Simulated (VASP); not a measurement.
# YAl3N4 (Pm) in VASP: relaxation of cell and atoms with PBEsol

Aim: the relaxation of cell and atoms of YAl3N4 with PBEsol.

Program: VASP 6.6.1. These are calculated values, not measurements. Logs are shortened: lines on timing, memory, paths and dates and some standing lists are left out, and cuts for length are marked.

**1. The cell of the first run**

It takes space group Pm (No. 6, monoclinic). Conventional cell: a = 5.149 Å, b = 3.264 Å, c = 5.770 Å, α = 90.00°, β = 90.97°, γ = 90.00°. Within 2.4 Å of Al (site symmetry m) lie 4 N at 1.83 to 1.94 Å. Al (site symmetry m) has 4 N at 1.85 to 1.99 Å within 2.5 Å. Al (site symmetry m) has 4 N at 1.89 to 2.00 Å within 2.5 Å. Within 2.9 Å of Y (site symmetry m) lie 5 N at 2.12 to 2.85 Å. Within 2.6 Å of N (site symmetry m) lie 3 Al at 1.97 to 2.00 Å and 1 Y at 2.30 Å. N (site symmetry m) has 4 Al at 1.94 to 1.99 Å within 2.6 Å. N (site symmetry m) has 2 Al at 1.83 to 1.85 Å and 2 Y at 2.12 Å within 2.4 Å. N (site symmetry m) has 3 Al at 1.89 to 1.91 Å and 1 Y at 2.21 Å within 2.5 Å.

**2. Relaxation of cell and atoms, PBEsol**

The input, INCAR:

```
PREC = Accurate
ENCUT = 600
EDIFF = 1E-7
ISMEAR = 0
SIGMA = 0.02
LREAL = F
LASPH = T
NELM = 60
ALGO = Normal
ISIF = 3
LWAVE = F
LCHARG = F
GGA = PS
IBRION = 2
NSW = 80
EDIFFG = -0.01
```

The input, KPOINTS:

```
Automatic mesh
0
Gamma
  6 8 6
```

The input, POSCAR:

```
YAl3N4
1.0
    5.1486932816      0.0000000000     -0.0430058310
    0.0000000000      3.2641285382      0.0000000000
   -0.0496353244      0.0000000000      5.7695967923
Al Y N
3 1 4
Direct
    0.5080158226      0.5000000000      0.1648914328
   -0.0039364589      0.5000000000      0.8462679669
    0.0000133234      0.0000000000      0.3228508967
    0.5120685813      0.0000000000      0.6623048182
    0.0660903895      0.0000000000      0.6650691740
    0.1307696223      0.5000000000      0.1707525453
    0.6374160980      0.5000000000      0.8710871649
    0.6331616218      0.0000000000      0.2967770012
```

Potentials or basis: VASP PAW PBE potentials, release 64 (Al, Y_sv, N).

Command:

```sh
$ cat potpaw_PBE.64/Al/POTCAR potpaw_PBE.64/Y_sv/POTCAR potpaw_PBE.64/N/POTCAR > POTCAR
$ mpirun -np 1 vasp_std > vasp.out
```

OUTCAR:

```text
PREC = Accurate
   ENCUT = 600
   EDIFF = 1E-7
   ISMEAR = 0
   LREAL = F
   LASPH = T
   NELM = 60
   ISIF = 3
   GGA = PS
   IBRION = 2
   NSW = 80
   EDIFFG = -0.01

 ion  position               nearest neighbor table
   1  0.508  0.500  0.165-   7 1.83   8 1.91   8 1.91   6 1.94   3 3.14   3 3.14   2 3.14   2 3.19
                             3 3.23   3 3.23   4 3.30   4 3.30   4 3.33   4 3.33
   2  0.996  0.500  0.846-   7 1.85   5 1.97   5 1.97   6 1.99   1 3.14   4 3.15   4 3.15   1 3.19
                             3 3.20   3 3.20   4 3.31   4 3.31
   3  0.000  0.000  0.323-   8 1.89   6 1.98   6 1.98   5 2.00   1 3.14   1 3.14   2 3.20   2 3.20
                             4 3.21   1 3.23   1 3.23   4 3.26
   4  0.512  0.000  0.662-   7 2.12   7 2.12   8 2.21   5 2.30   5 2.85   2 3.15   2 3.15   3 3.21
                             3 3.26   1 3.30   1 3.30   2 3.31   2 3.31   1 3.33   1 3.33
   5  0.066  0.000  0.665-   2 1.97   2 1.97   3 2.00   4 2.30   4 2.85
   6  0.131  0.500  0.171-   1 1.94   3 1.98   3 1.98   2 1.99
   7  0.637  0.500  0.871-   1 1.83   2 1.85   4 2.12   4 2.12
   8  0.633  0.000  0.297-   3 1.89   1 1.91   1 1.91   4 2.21

  LATTYP: Found a simple monoclinic cell.
 ALAT       =     5.1488728873
 B/A-ratio  =     0.6339501110
 C/A-ratio  =     1.1205967634
 COS(beta)  =    -0.0169544577

  Lattice vectors:

 A1 = (   5.1486932816,   0.0000000000,  -0.0430058310)
 A2 = (   0.0000000000,   3.2641285382,   0.0000000000)
 A3 = (  -0.0496353244,   0.0000000000,   5.7695967923)

Analysis of symmetry for initial positions (statically):
=====================================================================
 Subroutine PRICEL returns:
 Original cell was already a primitive cell.

 Routine SETGRP: Setting up the symmetry group for a
 simple monoclinic supercell.

 Subroutine GETGRP returns: Found  2 space group operations
 (whereof  2 operations were pure point group operations)
 out of a pool of  4 trial point group operations.

The static configuration has the point symmetry C_1h.

Analysis of symmetry for dynamics (positions and initial velocities):
=====================================================================
 Subroutine PRICEL returns:
 Original cell was already a primitive cell.

 Routine SETGRP: Setting up the symmetry group for a
 simple monoclinic supercell.

 Subroutine GETGRP returns: Found  2 space group operations
 (whereof  2 operations were pure point group operations)
 out of a pool of  4 trial point group operations.

The dynamic configuration has the point symmetry C_1h.

 Subroutine INISYM returns: Found  2 space group operations
 (whereof  2 operations are pure point group operations),
 and found     1 'primitive' translations

----------------------------------------------------------------------------------------

                                     Primitive cell

  volume of cell :      96.9569

  direct lattice vectors                    reciprocal lattice vectors
     5.148693282  0.000000000 -0.043005831     0.194237996  0.000000000  0.001671012
     0.000000000  3.264128538  0.000000000     0.000000000  0.306360484  0.000000000
    -0.049635324  0.000000000  5.769596792     0.001447825  0.000000000  0.173334793

  length of vectors
     5.148872887  3.264128538  5.769810292     0.194245183  0.306360484  0.173340839

  position of ions in fractional coordinates (direct lattice)
     0.508015823  0.500000000  0.164891433
     0.996063541  0.500000000  0.846267967
     0.000013323  0.000000000  0.322850897
     0.512068581  0.000000000  0.662304818
     0.066090389  0.000000000  0.665069174
     0.130769622  0.500000000  0.170752545
     0.637416098  0.500000000  0.871087165
     0.633161622  0.000000000  0.296777001

  ion indices of the primitive-cell ions
   primitive index   ion index
                 1           1
                 2           2
                 3           3
                 4           4
                 5           5
                 6           6
                 7           7
                 8           8

----------------------------------------------------------------------------------------

 KPOINTS: Automatic mesh

Automatic generation of k-mesh.
 Grid dimensions read from file:
 generate k-points for:    6    8    6

 Generating k-lattice:

  Cartesian coordinates                     Fractional coordinates (reciprocal lattice)
     0.032372999  0.000000000  0.000278502     0.166666667  0.000000000  0.000000000
     0.000000000  0.038295061  0.000000000     0.000000000  0.125000000  0.000000000
     0.000241304  0.000000000  0.028889132    -0.000000000  0.000000000  0.166666667

  Length of vectors
     0.032374197  0.038295061  0.028890140

  Shift w.r.t. Gamma in fractional coordinates (k-lattice)
     0.000000000  0.000000000  0.000000000

 Subroutine IBZKPT returns following result:
 ===========================================

 Found    100 irreducible k-points:

 Following reciprocal coordinates:
            Coordinates               Weight
  0.000000  0.000000  0.000000      1.000000
  0.166667  0.000000  0.000000      2.000000
  0.333333  0.000000  0.000000      2.000000
  0.500000  0.000000  0.000000      1.000000
  0.000000  0.125000  0.000000      2.000000
  0.166667  0.125000  0.000000      4.000000
[... 16 lines left out ...]
  0.333333  0.000000  0.166667      2.000000
  0.500000  0.000000  0.166667      2.000000
 [... further k-points ...]
   k-points           NKPTS =    100   k-points in BZ     NKDIM =    100   number of bands    NBANDS=     25
   number of dos      NEDOS =    301   number of ions     NIONS =      8
   total plane-waves  NPLWV =  56448
   dimension x,y,z NGX =    42 NGY =   28 NGZ =   48
   dimension x,y,z NGXF=    84 NGYF=   56 NGZF=   96
   ions per type =               3   1   4
   NGX,Y,Z   is equivalent  to a cutoff of  13.56, 14.26, 13.83 a.u.
   NGXF,Y,Z  is equivalent  to a cutoff of  27.12, 28.52, 27.66 a.u.
 SYSTEM =  unknown system
   PREC   = accura    normal or accurate (medium, high low for compatibility)
   ISTART =      0    job   : 0-new  1-cont  2-samecut
   ICHARG =      2    charge: 1-file 2-atom 10-const
   ISPIN  =      1    spin polarized calculation?
   LNONCOLLINEAR =      F non collinear calculations
   LSORBIT =      F    spin-orbit coupling
   LASPH  =      T    aspherical Exc in radial PAW
   ENCUT  =  600.0 eV  44.10 Ry    6.64 a.u.  10.28  6.52 11.52*2*pi/ulx,y,z
   NELM   =     60;   NELMIN=  2; NELMDL= -5     # of ELM steps
   EDIFF  = 0.1E-06   stopping-criterion for ELM
   LREAL  =      F    real-space projection
   EDIFFG = -.1E-01   stopping-criterion for IOM
   NSW    =     80    number of steps for IOM
   IBRION =      2    ionic relax: 0-MD 1-quasi-New 2-CG
   NFREE  =      1    steps in history (QN), initial steepest desc. (CG)
   ISIF   =      3    stress and relaxation
   ISYM   =      2    0-nonsym 1-usesym 2-fastsym
   POTIM  = 0.5000    time-step for ionic-motion
   TEBEG  =    0.0;   TEEND  =   0.0 temperature during run
   PSTRESS=    0.0 pullay stress
   NELECT =      40.0000    total number of electrons
   NUPDOWN=      -1.0000    fix difference up-down
   EMIN   =  10.00;   EMAX   =-10.00  energy-range for DOS
   EFERMI =   0.00;   METHOD = LEGACY
   ISMEAR =     0;   SIGMA  =   0.02  broadening in eV -4-tet -1-fermi 0-gaus
   EFERMI_NEDOS =   21; number of points for ismear=-14 and -15
   IALGO  =     38    algorithm
   IMIX   =      4    mixing-type and parameters
     AMIX     =   0.40;   BMIX     =  1.00
     AMIX_MAG =   1.60;   BMIX_MAG =  1.00
  volume/ion in A,a.u.               =      12.12        81.79
  Fermi-wavevector in a.u.,A,eV,Ry     =   1.218715  2.303037 20.208258  1.485265
  Thomas-Fermi vector in A             =   2.353991
   LORBIT       =      0    0 simple, 1 ext, 2 COOP (PROOUT), +10 PAW based schemes
   GGA     = PS    functional components
   LHFCALC =     F    Hartree Fock is set to
   AEXX    =    0.0000 exact exchange contribution
   IVDW    =     0    specifies the selected vdW correction
   LEPSILON=     F    determine dielectric tensor
   LRPA    =     F    only Hartree local field effects (RPA)
 conjugate gradient relaxation of ions
 non-spin polarized calculation
 Gauss-broadening in eV      SIGMA  =   0.02
  energy-cutoff  :      600.00
  volume of cell :       96.96
 maximum number of plane-waves:      3259
 NGX is ok and might be reduce to    42
   NGX = 21   NGY = 13   NGZ = 23

--------------------------------------- Ionic step        1  -------------------------------------------

 number of electron      40.0000004 magnetization

 Free energy of the ion-electron system (eV)
  ---------------------------------------------------
  ext. energy  EPLUGINS =         0.00000000
  ---------------------------------------------------
  free energy    TOTEN  =       -64.40533042 eV

  energy without entropy =      -64.40533042  energy(sigma->0) =      -64.40533042

------------------------ aborting loop because EDIFF is reached ----------------------------------------

  FORCE on cell =-STRESS in cart. coord.  units (eV):
  Direction    XX          YY          ZZ          XY          YZ          ZX
  --------------------------------------------------------------------------------------
  -------------------------------------------------------------------------------------
  Total       -0.2486542     -0.2841588     -0.2229713      0.0000000      0.0000000     -0.0022007
  in kB       -4.1089214     -4.6956219     -3.6845211      0.0000000      0.0000000     -0.0363665
  external PRESSURE =      -4.1630215 kB  Pullay stress =       0.0000000 kB
[... 111 lines left out ...]
  energy  without entropy=      -64.4057130100  energy(sigma->0) =      -64.40571301

--------------------------------------- Ionic step        4  -------------------------------------------

 number of electron      40.0000004 magnetization

 Free energy of the ion-electron system (eV)
  ---------------------------------------------------
  ext. energy  EPLUGINS =         0.00000000
  ---------------------------------------------------
  free energy    TOTEN  =       -64.40573806 eV

  energy without entropy =      -64.40573806  energy(sigma->0) =      -64.40573806

 E-fermi :   5.5484     XC(G=0): -10.9004

 val. band max:        5.3577233951   @ k =   0.5000   0.5000   0.5000
 cond. band min:       7.5739951794   @ k =   0.0000   0.0000   0.0000
 fundamental gap:      2.2162717843
 Fermi energy:         5.5483551364

 k-point     1 :       0.0000    0.0000    0.0000
  band No.  band energies     occupation
      1     -34.6982      2.00000
      2     -15.2632      2.00000
      3     -15.0395      2.00000
      4     -14.6685      2.00000
      5      -9.5328      2.00000
      6      -7.9003      2.00000
[... 661 lines left out ...]
     24      10.1758      0.00000
     25      11.6072      0.00000

 [... further k-points ...]
[... 5 lines left out ...]
  --------------------------------------------------------------------------------------
  -------------------------------------------------------------------------------------
  Total       -0.0150024     -0.0060849      0.0267036      0.0000000      0.0000000     -0.0039140
  in kB       -0.2485347     -0.1008044      0.4423818      0.0000000      0.0000000     -0.0648403
  external PRESSURE =       0.0310143 kB  Pullay stress =       0.0000000 kB
[... 23 lines left out ...]
  FREE ENERGIE OF THE ION-ELECTRON SYSTEM (eV)
  ---------------------------------------------------
  free  energy   TOTEN  =       -64.4057380605 eV

  energy  without entropy=      -64.4057380605  energy(sigma->0) =      -64.40573806

 reached required accuracy - stopping structural energy minimisation
```

Run time: 6 min. Hardware: 1 thread of Intel Xeon 6975P-C (Granite Rapids), shared host; peak memory 0.45 GiB.

Results:

- Free energy: -64.4057 eV
- Relaxed volume: 12.09 Å³/atom
- Relaxed cell: a = 5.144 Å, b = 3.261 Å, c = 5.766 Å, α = 90.00°, β = 90.97°, γ = 90.00°
- Space group after relaxing (to 0.1 Å): Pm (No. 6)
- Energy gained by relaxing: 0.1 meV/atom
- Ionic steps: 4
- Pressure after relaxing: 0.0 GPa
- Largest force after relaxing: 0.007 eV/Å
- Band gap on the k mesh: 2.22 eV (least direct gap 2.99 eV)

Forces on the atoms (eV/Å):
```
Al   0.002  0.000 -0.002
Al  -0.005  0.000  0.001
Al  -0.001  0.000 -0.002
Y    0.006  0.000  0.005
N    0.002  0.000 -0.003
N   -0.003  0.000 -0.001
N   -0.001  0.000  0.001
N    0.000  0.000  0.002
```

Step by step:
| step | energy change (eV) | largest force (eV/Å) | pressure (GPa) | volume (Å³) |
| --- | --- | --- | --- | --- |
| 1 | 0.0000 | 0.0458 | -0.42 | 96.96 |
| 2 | -0.0001 | 0.0382 | 0.37 | 96.52 |
| 3 | -0.0004 | 0.0186 | 0.02 | 96.71 |
| 4 | -0.0004 | 0.0073 | 0.00 | 96.71 |

Final structure:
```xyz
8
Lattice="5.1438 0.0000 -0.0429 0.0000 3.2609 0.0000 -0.0495 0.0000 5.7662" Properties=species:S:1:pos:R:3 pbc="T T T"
Al    2.6043    1.6305    0.9297
Al    5.0832    1.6305    4.8373
Al   -0.0158    0.0000    1.8611
Y     2.6010    0.0000    3.7967
N     0.3077    0.0000    3.8324
N     0.6645    1.6305    0.9783
N     3.2342    1.6305    4.9950
N     3.2418    0.0000    1.6849
```

Caveat: the PAW data sets were made with another functional, which shifts forces and pressure a little.
